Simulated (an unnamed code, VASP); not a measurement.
**Al2O3 (amorphous Al2O3) in two plane-wave programs**

Aim: how closely do two programs agree when they are given the same cell, functional and k mesh? Of the first pair: The structure shown is the start of the unnamed-code relaxation below; VASP solves that cell, so the two are compared at the walk's first step.

Method: plane waves, with VASP 6.6.1 beside it; PBE, in the unnamed code.

## 1. Set-up

The cell holds 155 atoms: 62 Al and 93 O. Cell: a = 12.247 Å, b = 12.403 Å, c = 12.493 Å, α = 91.4°, β = 91.3°, γ = 89.0°. As first built, before any earlier steps moved the atoms or strained the cell (in the runner's words): 155 atoms (62 Al, 93 O) placed at random at 2.7 g/cm^3, melted at 5000 K for 10 ps at fixed volume with the Morse and Coulomb pair potential with partial charges (Pedone, Malavasi, Menziani, Cormack and Segre, J. Phys. Chem. B 110, 11780 (2006)). Quenched from 5000 K to 300 K at 20 K/ps and fixed volume, held 5 ps, then minimised at fixed cell.

## 2. The unnamed code: relaxation, PBE

The unnamed code runs on its default PAW (the set named soft_2) files.

The two programs are compared at the cell with which this relaxation starts, whose forces are those of its first step.

Input file input.yaml:

```yaml
crystal:
  lattice:
    - [12.24621, 0.10352, -0.14122]
    - [0.10508, 12.40186, -0.14675]
    - [-0.14269, -0.14816, 12.49176]
  atoms:
    - { symbol: Al, position: [0.31219, 0.67262, 0.01563] }
    - { symbol: Al, position: [0.85424, 0.93009, 0.46889] }
    - { symbol: Al, position: [0.19098, 0.59063, 0.81657] }
    - { symbol: Al, position: [0.43743, 0.88019, 0.53005] }
    - { symbol: Al, position: [0.02743, 0.75427, 0.68273] }
    - { symbol: Al, position: [0.57071, 0.34989, 0.94595] }
    - { symbol: Al, position: [0.94181, 0.8288, 0.89213] }
    - { symbol: Al, position: [0.05569, 0.58, 0.47609] }
    - { symbol: Al, position: [0.25308, 0.23875, 0.41326] }
    - { symbol: Al, position: [0.84355, 0.24914, 0.24354] }
    - { symbol: Al, position: [0.43104, 0.92697, 0.25976] }
    - { symbol: Al, position: [0.62644, 0.70625, 0.57848] }
    - { symbol: Al, position: [0.19175, 0.05426, 0.17567] }
    - { symbol: Al, position: [0.21004, 0.21809, 0.9792] }
    - { symbol: Al, position: [0.44414, 0.4339, 0.48967] }
    - { symbol: Al, position: [0.07852, 0.32243, 0.56899] }
    - { symbol: Al, position: [0.32288, 0.00853, 0.97021] }
    - { symbol: Al, position: [0.9391, 0.03054, 0.16834] }
    - { symbol: Al, position: [0.18844, 0.85425, 0.53108] }
    - { symbol: Al, position: [0.78454, 0.88238, 0.73968] }
    - { symbol: Al, position: [0.60994, 0.54747, 0.35009] }
    - { symbol: Al, position: [0.58331, 0.72548, 0.78488] }
    - { symbol: Al, position: [0.62113, 0.30635, 0.34025] }
    - { symbol: Al, position: [0.401, 0.65985, 0.24509] }
    - { symbol: Al, position: [0.75064, 0.92824, 0.02105] }
    - { symbol: Al, position: [0.27233, 0.0048, 0.39691] }
    - { symbol: Al, position: [0.04716, 0.17405, 0.76519] }
    - { symbol: Al, position: [0.46736, 0.19791, 0.47635] }
    - { symbol: Al, position: [0.07545, 0.41621, 0.27684] }
    - { symbol: Al, position: [0.2406, 0.1163, 0.6174] }
[... 119 atom lines left out ...]
    - { symbol: O, position: [0.82112, 0.41225, 0.51212] }
    - { symbol: O, position: [0.70661, 0.39491, 0.92643] }
    - { symbol: O, position: [0.59366, 0.34521, 0.21171] }
    - { symbol: O, position: [0.07808, 0.50657, 0.8571] }
    - { symbol: O, position: [0.74103, 0.60402, 0.59027] }
    - { symbol: O, position: [0.3343, 0.15227, 0.94298] }
kpoints:
  mp_grid: { grid: [1, 1, 1] }
hamiltonian:
  xc: pbe
scf:
  occupations: { method: fixed }
output:
  forces: true
  eigenvalues: true
  stress: true
relax:
  f_tol: 0.05
  max_steps: 70
```

On the command line:

```console
$ dft run input.yaml --threads 4 --pin off --max-ram 8192MiB --backend cpu --events-out ev --progress --plain --runs-dir out
```

Numbers of over 12 decimals in the logs are rounded to 6 here.

Output:

```text
Warning: output.stress: scf.convergence.dr2_threshold = 1e-7 eV (the SCF's general default) is looser than the 1.08e-8 eV advised for a printed stress (1e-10 eV for each atom of the cell: 155, of which 108 are counted). What an SCF threshold leaves in a stress goes as its square root, and in the free energy as the threshold itself, and one threshold admits the most on a small cell: [figures from the program's tests c [...]
Engine: dft, aarch64-unknown-linux-gnu
Pseudopotentials: kind: paw
Pseudopotential: Al, paw, valence charge 3, recommended cutoff 420 eV (normal), Al.paw
Pseudopotential: O, paw, valence charge 6, recommended cutoff 420 eV (normal), O.paw
Functional definition: PBE
  parameter kappa = 0.804
  parameter beta = 0.066725
  exchange = pbe_x(kappa = kappa, mu = beta*pi^2/3)
  correlation = pbe_c(beta = beta)
Crystal: 155 atoms, lattice volume = 1896.548 Å³
Basis set: ecut = 420 eV, 37081 PW (Γ), exchange–correlation on 180×180×180 points (8 copies of the dense FFT grid, shifted against one another)
Bands: 527, of which v1, the nominal top of the filled ones, is band 372 counted from 1 (371 counted from 0)
Symmetry: 1 space group operations
Space group: P1 (ITA 1), of the structure as read, at distance tolerance 1.2e-4 Å
k-points: 1
Non-local potential: Al, projectors of the file, l = 0: 2, l = 1: 2, l = 2: 1
Non-local potential: O, projectors of the file, l = 0: 2, l = 1: 2, l = 2: 1
PAW form: soft (Blöchl's): semilocal exchange-correlation on the pseudo side does not see the compensation charge
PAW one-centre angular grid: Al, 110 points (default); XC on 64 Gauss nodes
PAW one-centre angular grid: O, 110 points (default); XC on 64 Gauss nodes
Initial density: superposition of atomic densities (neutral atoms: chi_scale 0, normalization atom), corrected by the library's trained network
Initial wavefunctions: pseudopotential atomic-orbital guess
Functional: x = pbe(κ = 0.804, μ = 0.219515), c = pbe(β = 0.066725)
SCF iter   1: F=—  HF=-86307.909727 eV  |F-HF|=—  |Δ(HF+E_count)|=         —  Δρ=2.34e-3  dr2=1.78e-1  ethr=1.77e-3  ⟨swp⟩=5.0  Hψ=1906  notcnv=0  defer=150
preconditioner: auto → Resta (q_TF=auto, 2.334 Å⁻¹)  ε∞=3.3  [insulator: Δε(μ)=3.239 eV  Ē_g=15.306 eV  n_scr=418 (ndim 8)  ℏωp=23.3 eV  f_vac=0.075  ε∞_Penn≈3.3]
SCF iter   2: F=—  HF=-86307.887885 eV  |F-HF|=—  |Δ(HF+E_count)|=   2.18e-2  Δρ=1.30e-3  dr2=4.26e-2  ethr=2.39e-5  ⟨swp⟩=2.0  Hψ=981  notcnv=0  defer=153
SCF iter   3: F=—  HF=-86307.892041 eV  |F-HF|=—  |Δ(HF+E_count)|=   4.16e-3  Δρ=5.79e-4  dr2=1.19e-2  ethr=5.72e-6  ⟨swp⟩=3.0  Hψ=663  notcnv=0  defer=153
SCF iter   4: F=—  HF=-86307.891052 eV  |F-HF|=—  |Δ(HF+E_count)|=   9.90e-4  Δρ=1.82e-4  dr2=7.13e-4  ethr=1.60e-6  ⟨swp⟩=3.0  Hψ=663  notcnv=0  defer=153
SCF iter   5: F=—  HF=-86307.891226 eV  |F-HF|=—  |Δ(HF+E_count)|=   1.74e-4  Δρ=1.29e-4  dr2=2.52e-4  ethr=9.58e-8  ⟨swp⟩=2.0  Hψ=683  notcnv=0  defer=153
SCF iter   6: F=-86307.891213 eV  HF=-86307.891207 eV  |F-HF|=6.20e-6  |Δ(HF+E_count)|=   1.91e-5  Δρ=2.96e-5  dr2=1.80e-5  ethr=8.40e-9  ⟨swp⟩=15.0  Hψ=3555  notcnv=0
SCF 1 converged in 6 iterations: F = -86307.891213 eV  dr2 = 1.80e-5
  greatest PAW one-centre occupation: 0.863 electrons in one spin orbital (limit 2), on the O atom at site 72 (counted from 0), in its partial waves of l = 0
relax step   1: F+E_penalty+E_count = -86307.89121291 eV  Δ(F+E_penalty+E_count) = +0.000e0 eV  max|allowed force component| = 4.730e-1 eV/Å  Δτ_max = 0.0000 Å  (6 SCF iters, dr2 threshold 6.25e-5 eV, accepted)
Initial density: handed on by an earlier stage of this run
Initial wavefunctions: those handed on with the density
iter 1 solved again at ethr=2.41e-6 eV; its pass at ethr=3.10e-3 eV (dr2=1.79e-2 eV) is discarded
SCF iter   1: F=—  HF=-86307.963526 eV  |F-HF|=—  |Δ(HF+E_count)|=         —  Δρ=1.08e-3  dr2=1.88e-2  ethr=2.41e-6  ⟨swp⟩=2.0  Hψ=1371  notcnv=0  defer=153
[...]
- { symbol: Al, position: [0.767482, 0.471960, 0.631754] }
    - { symbol: Al, position: [0.667861, 0.821680, 0.410643] }
    - { symbol: Al, position: [0.177098, 0.630735, 0.229568] }
    - { symbol: Al, position: [0.650184, 0.102885, 0.867741] }
    - { symbol: Al, position: [0.852692, 0.663239, 0.522108] }
    - { symbol: Al, position: [0.992883, 0.00537462, 0.628843] }
    - { symbol: Al, position: [0.607050, 0.772287, 0.167667] }
    - { symbol: Al, position: [0.828074, 0.378448, 0.013135] }
    - { symbol: Al, position: [0.064961, 0.034713, 0.961618] }
    - { symbol: Al, position: [0.542180, 0.331018, 0.688139] }
    - { symbol: Al, position: [0.408515, 0.570071, 0.652774] }
    - { symbol: Al, position: [0.070356, 0.866097, 0.297067] }
    - { symbol: Al, position: [0.234566, 0.320757, 0.180198] }
    - { symbol: Al, position: [0.494824, 0.837416, 0.984542] }
    - { symbol: O, position: [0.101210, 0.587720, 0.097459] }
    - { symbol: O, position: [0.108042, 0.547227, 0.326436] }
    - { symbol: O, position: [0.559372, 0.978287, 0.247231] }
    - { symbol: O, position: [0.447355, 0.956117, 0.644570] }
    - { symbol: O, position: [0.906901, 0.340956, 0.898031] }
    - { symbol: O, position: [0.728810, 0.207495, 0.801379] }
    - { symbol: O, position: [0.768026, 0.290584, 0.362393] }
    - { symbol: O, position: [0.573742, 0.832511, 0.515567] }
    - { symbol: O, position: [0.324824, 0.786777, 0.545896] }
    - { symbol: O, position: [0.378016, 0.563114, 0.506178] }
    - { symbol: O, position: [0.302014, 0.629299, 0.146041] }
    - { symbol: O, position: [0.927101, 0.097880, 0.738453] }
    - { symbol: O, position: [0.807413, 0.270721, 0.103930] }
    - { symbol: O, position: [0.652341, 0.638932, 0.116985] }
    - { symbol: O, position: [0.710139, 0.011057, 0.763351] }
    - { symbol: O, position: [0.493803, 0.307521, 0.823476] }
    - { symbol: O, position: [0.255333, 0.564117, 0.943074] }
    - { symbol: O, position: [0.807520, 0.882091, 0.901042] }
    - { symbol: O, position: [0.109051, 0.089737, 0.670000] }
    - { symbol: O, position: [0.293062, 0.576961, 0.723880] }
    - { symbol: O, position: [0.401940, 0.921017, 0.398760] }
    - { symbol: O, position: [0.849368, 0.496374, 0.082620] }
    - { symbol: O, position: [0.068745, 0.978292, 0.209439] }
    - { symbol: O, position: [0.862764, 0.443434, 0.734774] }
[...]
- { symbol: O, position: [0.460193, 0.697932, 0.014663] }
    - { symbol: O, position: [0.292932, 0.671857, 0.331701] }
    - { symbol: O, position: [0.820573, 0.412079, 0.512240] }
    - { symbol: O, position: [0.706022, 0.394629, 0.926516] }
    - { symbol: O, position: [0.593919, 0.342614, 0.209939] }
    - { symbol: O, position: [0.078378, 0.506808, 0.855940] }
    - { symbol: O, position: [0.742012, 0.604759, 0.591241] }
    - { symbol: O, position: [0.332941, 0.151289, 0.943051] }
```

Run time: 1.9 min. Hardware: 4 threads of Arm Neoverse V2, shared host; peak memory 2.7 GiB.

## 3. VASP: single point, PBE, start cell, pair 1

The same cell, functional and mesh now go to VASP, with its own data sets.

Lines of VASP's logs that name or quote its potential files are left out.

Input file INCAR:

```
SYSTEM = Al2O3
PREC = Accurate
ENCUT = 520
EDIFF = 1E-06
NELM = 120
ISMEAR = 0
SIGMA = 0.01
LREAL = Auto
ALGO = Normal
GGA = PE
NBANDS = 480
LORBIT = 11
LWAVE = .FALSE.
LCHARG = .FALSE.
ISIF = 2
LASPH = .TRUE.
GGA_COMPAT = .FALSE.
EFERMI = MIDGAP
```

Input file POSCAR:

```
Al2O3
1.0
   12.2462100000      0.1035200000     -0.1412200000
    0.1050800000     12.4018600000     -0.1467500000
   -0.1426900000     -0.1481600000     12.4917600000
Al O
62 93
Direct
    0.3121906473      0.6726167150      0.0156338311
    0.8542374912      0.9300894913      0.4688871745
    0.1909777393      0.5906302417      0.8165738746
    0.4374286129      0.8801864724      0.5300486908
    0.0274337904      0.7542669324      0.6827270835
    0.5707080679      0.3498887903      0.9459468941
    0.9418103273      0.8288015866      0.8921264167
    0.0556896117      0.5799994709      0.4760881901
    0.2530808063      0.2387488694      0.4132625401
    0.8435484879      0.2491367636      0.2435434829
    0.4310361768      0.9269710917      0.2597635511
    0.6264411523      0.7062535875      0.5784780314
    0.1917462839      0.0542562040      0.1756710430
    0.2100409384      0.2180910972      0.9792028385
    0.4441436388      0.4339003379      0.4896665353
    0.0785229154      0.3224333365      0.5689915671
    0.3228789034      0.0085327613      0.9702114947
    0.9390996850      0.0305378474      0.1683430587
    0.1884432711      0.8542491004      0.5310839317
    0.7845385633      0.8823817786      0.7396781608
    0.6099378301      0.5474686055      0.3500928963
    0.5833119921      0.7254801655      0.7848805560
    0.6211275522      0.3063501553      0.3402460917
    0.4010003164      0.6598526732      0.2450865726
    0.7506374438      0.9282408008      0.0210478233
    0.2723316321      0.0047987900      0.3969066725
    0.0471571015      0.1740536684      0.7651925671
    0.4673587641      0.1979134557      0.4763495460
    0.0754492115      0.4162122692      0.2768412208
    0.2406031021      0.1163024852      0.6174026206
[... 119 atom lines left out ...]
    0.8211238299      0.4122504757      0.5121181374
    0.7066100617      0.3949094399      0.9264299373
    0.5936640108      0.3452071262      0.2117072676
    0.0780787701      0.5065695758      0.8570982287
    0.7410337722      0.6040176487      0.5902681751
    0.3343036935      0.1522678463      0.9429780651
```

Input file KPOINTS:

```
Automatic mesh
0
Gamma
1 1 1
0 0 0
```

The projector-augmented-wave data sets are Al and O (PBE family, release 64).

On the command line:

```console
$ export OMP_NUM_THREADS=3
$ mpirun -np 1 vasp_gam
```

Output:

```text
[banner, memory and clock lines left out]
running    1 mpi-ranks, on    1 nodes
[...]
Offloading initialized ...    1 GPUs detected
[...]
LDA part: xc-table for (Slater+PW92), standard interpolation
 POSCAR, INCAR and KPOINTS ok, starting setup
[...]
entering main loop
       N       E                     dE             d eps       ncg     rms          rms(c)
DAV:   1     0.641414590827E+04    0.64141E+04   -0.42908E+05   976   0.151E+03
DAV:   2    -0.705612374610E+03   -0.71198E+04   -0.68839E+04  1200   0.358E+02
DAV:   3    -0.129959655152E+04   -0.59398E+03   -0.58975E+03  1128   0.109E+02
DAV:   4    -0.131117077069E+04   -0.11574E+02   -0.11524E+02  1136   0.167E+01
[...]
DAV:  16    -0.113845997665E+04    0.13740E-04   -0.15871E-04  1128   0.370E-02    0.208E-02
DAV:  17    -0.113845997370E+04    0.29510E-05   -0.76214E-05  1152   0.174E-02    0.892E-03
DAV:  18    -0.113845997404E+04   -0.34223E-06   -0.99989E-06  1104   0.545E-03
   1 F= -.11384600E+04 E0= -.11384600E+04  d E =0.000000E+00
```

Hardware: 1 × NVIDIA H100 80GB HBM3 (shared with other runs) with 1 MPI rank × 3 threads of AMD EPYC 7R13 (Zen 3), shared host.

From OUTCAR (step 3):

```text
  Total       -1.5608011      0.9038953     -0.1269454    -24.6268800     -0.7795005     -0.0241113
  in kB       -1.3185429      0.7635981     -0.1072417    -20.8044437     -0.6585112     -0.0203689
  external PRESSURE =      -0.2207288 kB  Pullay stress =       0.0000000 kB

  FREE ENERGIE OF THE ION-ELECTRON SYSTEM (eV)
  ---------------------------------------------------
  free  energy   TOTEN  =     -1138.4599740385 eV

  energy  without entropy=    -1138.4599740385  energy(sigma->0) =    -1138.45997404

[... 3 further parts left out ...]
[key lines of the parts left out:]
E-fermi :   4.7347
```

The run ends at a pressure of -0.02 GPa, with forces up to 0.53 eV/Å.

## 4. Side by side

Known differences besides the potentials themselves: fixed occupations in the unnamed code, narrow Gaussian smearing in VASP; the cutoff is 420 eV in the unnamed code and 520 eV in VASP (PREC = Accurate, projectors in real space). Total energies have different zeros and are not compared.

Forces on 10 of the 155 atoms, those with the largest forces and the largest differences (eV/Å; atoms numbered as in POSCAR):

```
atom        unnamed x, y, z           VASP x, y, z
 Al1  0.074, -0.342, -0.014   0.099, -0.360, 0.005
Al23  -0.029, -0.196, 0.092  -0.008, -0.206, 0.123
Al24  -0.102, 0.337, -0.116  -0.076, 0.348, -0.117
Al37  -0.448, 0.039, -0.103  -0.447, 0.065, -0.121
Al41   0.110, 0.042, -0.172   0.092, 0.061, -0.200
Al44    0.129, 0.232, 0.226    0.123, 0.251, 0.253
Al47  -0.052, 0.188, -0.023   -0.045, 0.198, 0.015
Al59    0.145, 0.343, 0.070    0.167, 0.349, 0.062
Al61  0.473, -0.188, -0.055  0.479, -0.210, -0.055
 O84  0.097, -0.277, -0.214  0.110, -0.282, -0.217
```

The forces differ by 11 meV/Å r.m.s., which is 8.8 % of the r.m.s. force of 0.121 eV/Å (both taken over all components).

## 5. The unnamed code: relaxation, PBE

This run makes the geometry at which the two programs are then compared.

The structure compared here is the end of the unnamed-code relaxation.

This is the run of step 2 again, met here at its other cell.

## 6. VASP: single point, PBE, relaxed atoms in a fixed cell, pair 2

The same cell, functional and mesh now go to VASP, with its own data sets.

INCAR: that of step 3 with these lines changed.

```diff
@@ -2,3 +2,3 @@
 PREC = Accurate
-ENCUT = 520
+ENCUT = 600
 EDIFF = 1E-06
```

Input file POSCAR:

```
Al2O3
1.0
   12.2462100000      0.1035200000     -0.1412200000
    0.1050800000     12.4018600000     -0.1467500000
   -0.1426900000     -0.1481600000     12.4917600000
Al O
62 93
Direct
    0.3128800000      0.6718500000      0.0143800000
    0.8543200000      0.9301600000      0.4692800000
    0.1914200000      0.5900400000      0.8160800000
    0.4359700000      0.8804500000      0.5300800000
    0.0287300000      0.7550200000      0.6817400000
    0.5701700000      0.3505700000      0.9443800000
    0.9426900000      0.8299100000      0.8915700000
    0.0571000000      0.5801300000      0.4751600000
    0.2534300000      0.2393000000      0.4135400000
    0.8439800000      0.2499800000      0.2436700000
    0.4311400000      0.9268700000      0.2591400000
    0.6262900000      0.7069000000      0.5784400000
    0.1899200000      0.0547700000      0.1759300000
    0.2078600000      0.2174300000      0.9792900000
    0.4443600000      0.4335600000      0.4896100000
    0.0772400000      0.3221400000      0.5687800000
    0.3212900000      0.0080400000      0.9705000000
    0.9372400000      0.0298600000      0.1684200000
    0.1889400000      0.8565000000      0.5310300000
    0.7835000000      0.8826200000      0.7397800000
    0.6099800000      0.5473100000      0.3503900000
    0.5848400000      0.7253500000      0.7852000000
    0.6212400000      0.3051600000      0.3393300000
    0.4015400000      0.6608300000      0.2439400000
    0.7497400000      0.9266300000      0.0217400000
    0.2720600000      0.0057600000      0.3957800000
    0.0452400000      0.1746200000      0.7653300000
    0.4672200000      0.1973100000      0.4763700000
    0.0751900000      0.4164700000      0.2758500000
    0.2398000000      0.1163400000      0.6186000000
[... 119 atom lines left out ...]
    0.8205700000      0.4120800000      0.5122400000
    0.7060200000      0.3946300000      0.9265200000
    0.5939200000      0.3426100000      0.2099400000
    0.0783800000      0.5068100000      0.8559400000
    0.7420100000      0.6047600000      0.5912400000
    0.3329400000      0.1512900000      0.9430500000
```

KPOINTS is that of step 3.

Output:

```text
[... set-up lines as in an earlier step ...]
 entering main loop
       N       E                     dE             d eps       ncg     rms          rms(c)
DAV:   1     0.689747023918E+04    0.68975E+04   -0.46283E+05   968   0.169E+03
DAV:   2    -0.644995556809E+03   -0.75425E+04   -0.72770E+04  1200   0.375E+02
DAV:   3    -0.129794010404E+04   -0.65294E+03   -0.64810E+03  1128   0.115E+02
DAV:   4    -0.131125514583E+04   -0.13315E+02   -0.13260E+02  1128   0.180E+01
[...]
DAV:  16    -0.113887100112E+04    0.12460E-04   -0.16053E-04  1136   0.376E-02    0.203E-02
DAV:  17    -0.113887099795E+04    0.31677E-05   -0.81197E-05  1160   0.183E-02    0.912E-03
DAV:  18    -0.113887099827E+04   -0.32259E-06   -0.96533E-06  1088   0.535E-03
   1 F= -.11388710E+04 E0= -.11388710E+04  d E =0.000000E+00
```

From OUTCAR (step 6):

```text
  Total       -5.5939266     -3.1520552     -3.6556571    -11.7503499     -1.3331872      0.2422832
  in kB       -4.7256709     -2.6628121     -3.0882480     -9.9265312     -1.1262579      0.2046775
  external PRESSURE =      -3.4922437 kB  Pullay stress =       0.0000000 kB

  FREE ENERGIE OF THE ION-ELECTRON SYSTEM (eV)
  ---------------------------------------------------
  free  energy   TOTEN  =     -1138.8709982700 eV

  energy  without entropy=    -1138.8709982700  energy(sigma->0) =    -1138.87099827

[... 1 part as in an earlier step ...]

[... 2 further parts left out ...]
[key lines of the parts left out:]
E-fermi :   4.7303
```

The run ends at a pressure of -0.35 GPa, with forces up to 0.044 eV/Å.

## 7. Differences

What differs besides the data sets and the points named for the pairs above, as far as they apply: the cutoff is 420 eV in the unnamed code and 600 eV in VASP (PREC = Accurate, projectors in real space). Total energies have different zeros and are not compared.

Both answers:

```
              quantity  unnamed  VASP  difference
        pressure (GPa)   -0.06  -0.35       +0.29
gap on the k mesh (eV)   3.131  3.113      +0.017
```

The largest component of a force difference here is 37 meV/Å. A gap on the mesh is an upper bound, since the band edges may lie between its points.

## 8. Summary of results

- r.m.s. force difference (single point, PBE, start cell, pair 1): 11 meV/Å
- difference in gap on the k mesh (single point, PBE, relaxed atoms in a fixed cell, pair 2): 0.017 eV
- r.m.s. force difference (single point, PBE, relaxed atoms in a fixed cell, pair 2): 10 meV/Å

What this shows: The r.m.s. force difference is 11 meV/Å (single point, PBE, start cell, pair 1), within the 12 meV/Å picked in this series as the mark of a large difference. Such differences can come from data sets, numerical settings and the points named under the comparisons, not from the functional's error against experiment.

[Lines on the potential files, build, host, timing and source positions are cut from VASP's logs without a mark.]

[Logs are printed without paths, hosts, clocks, repeated set-up lines and the standing remarks that a program may print on its own settings, such as how far it seeks lower states.]

[Hosts, paths, dates, database ids (printed as entryN), source tags and the programs' standing remarks are cut or masked in the printed files.]

[VASP runs that did not converge can be left out without a line of their own.]
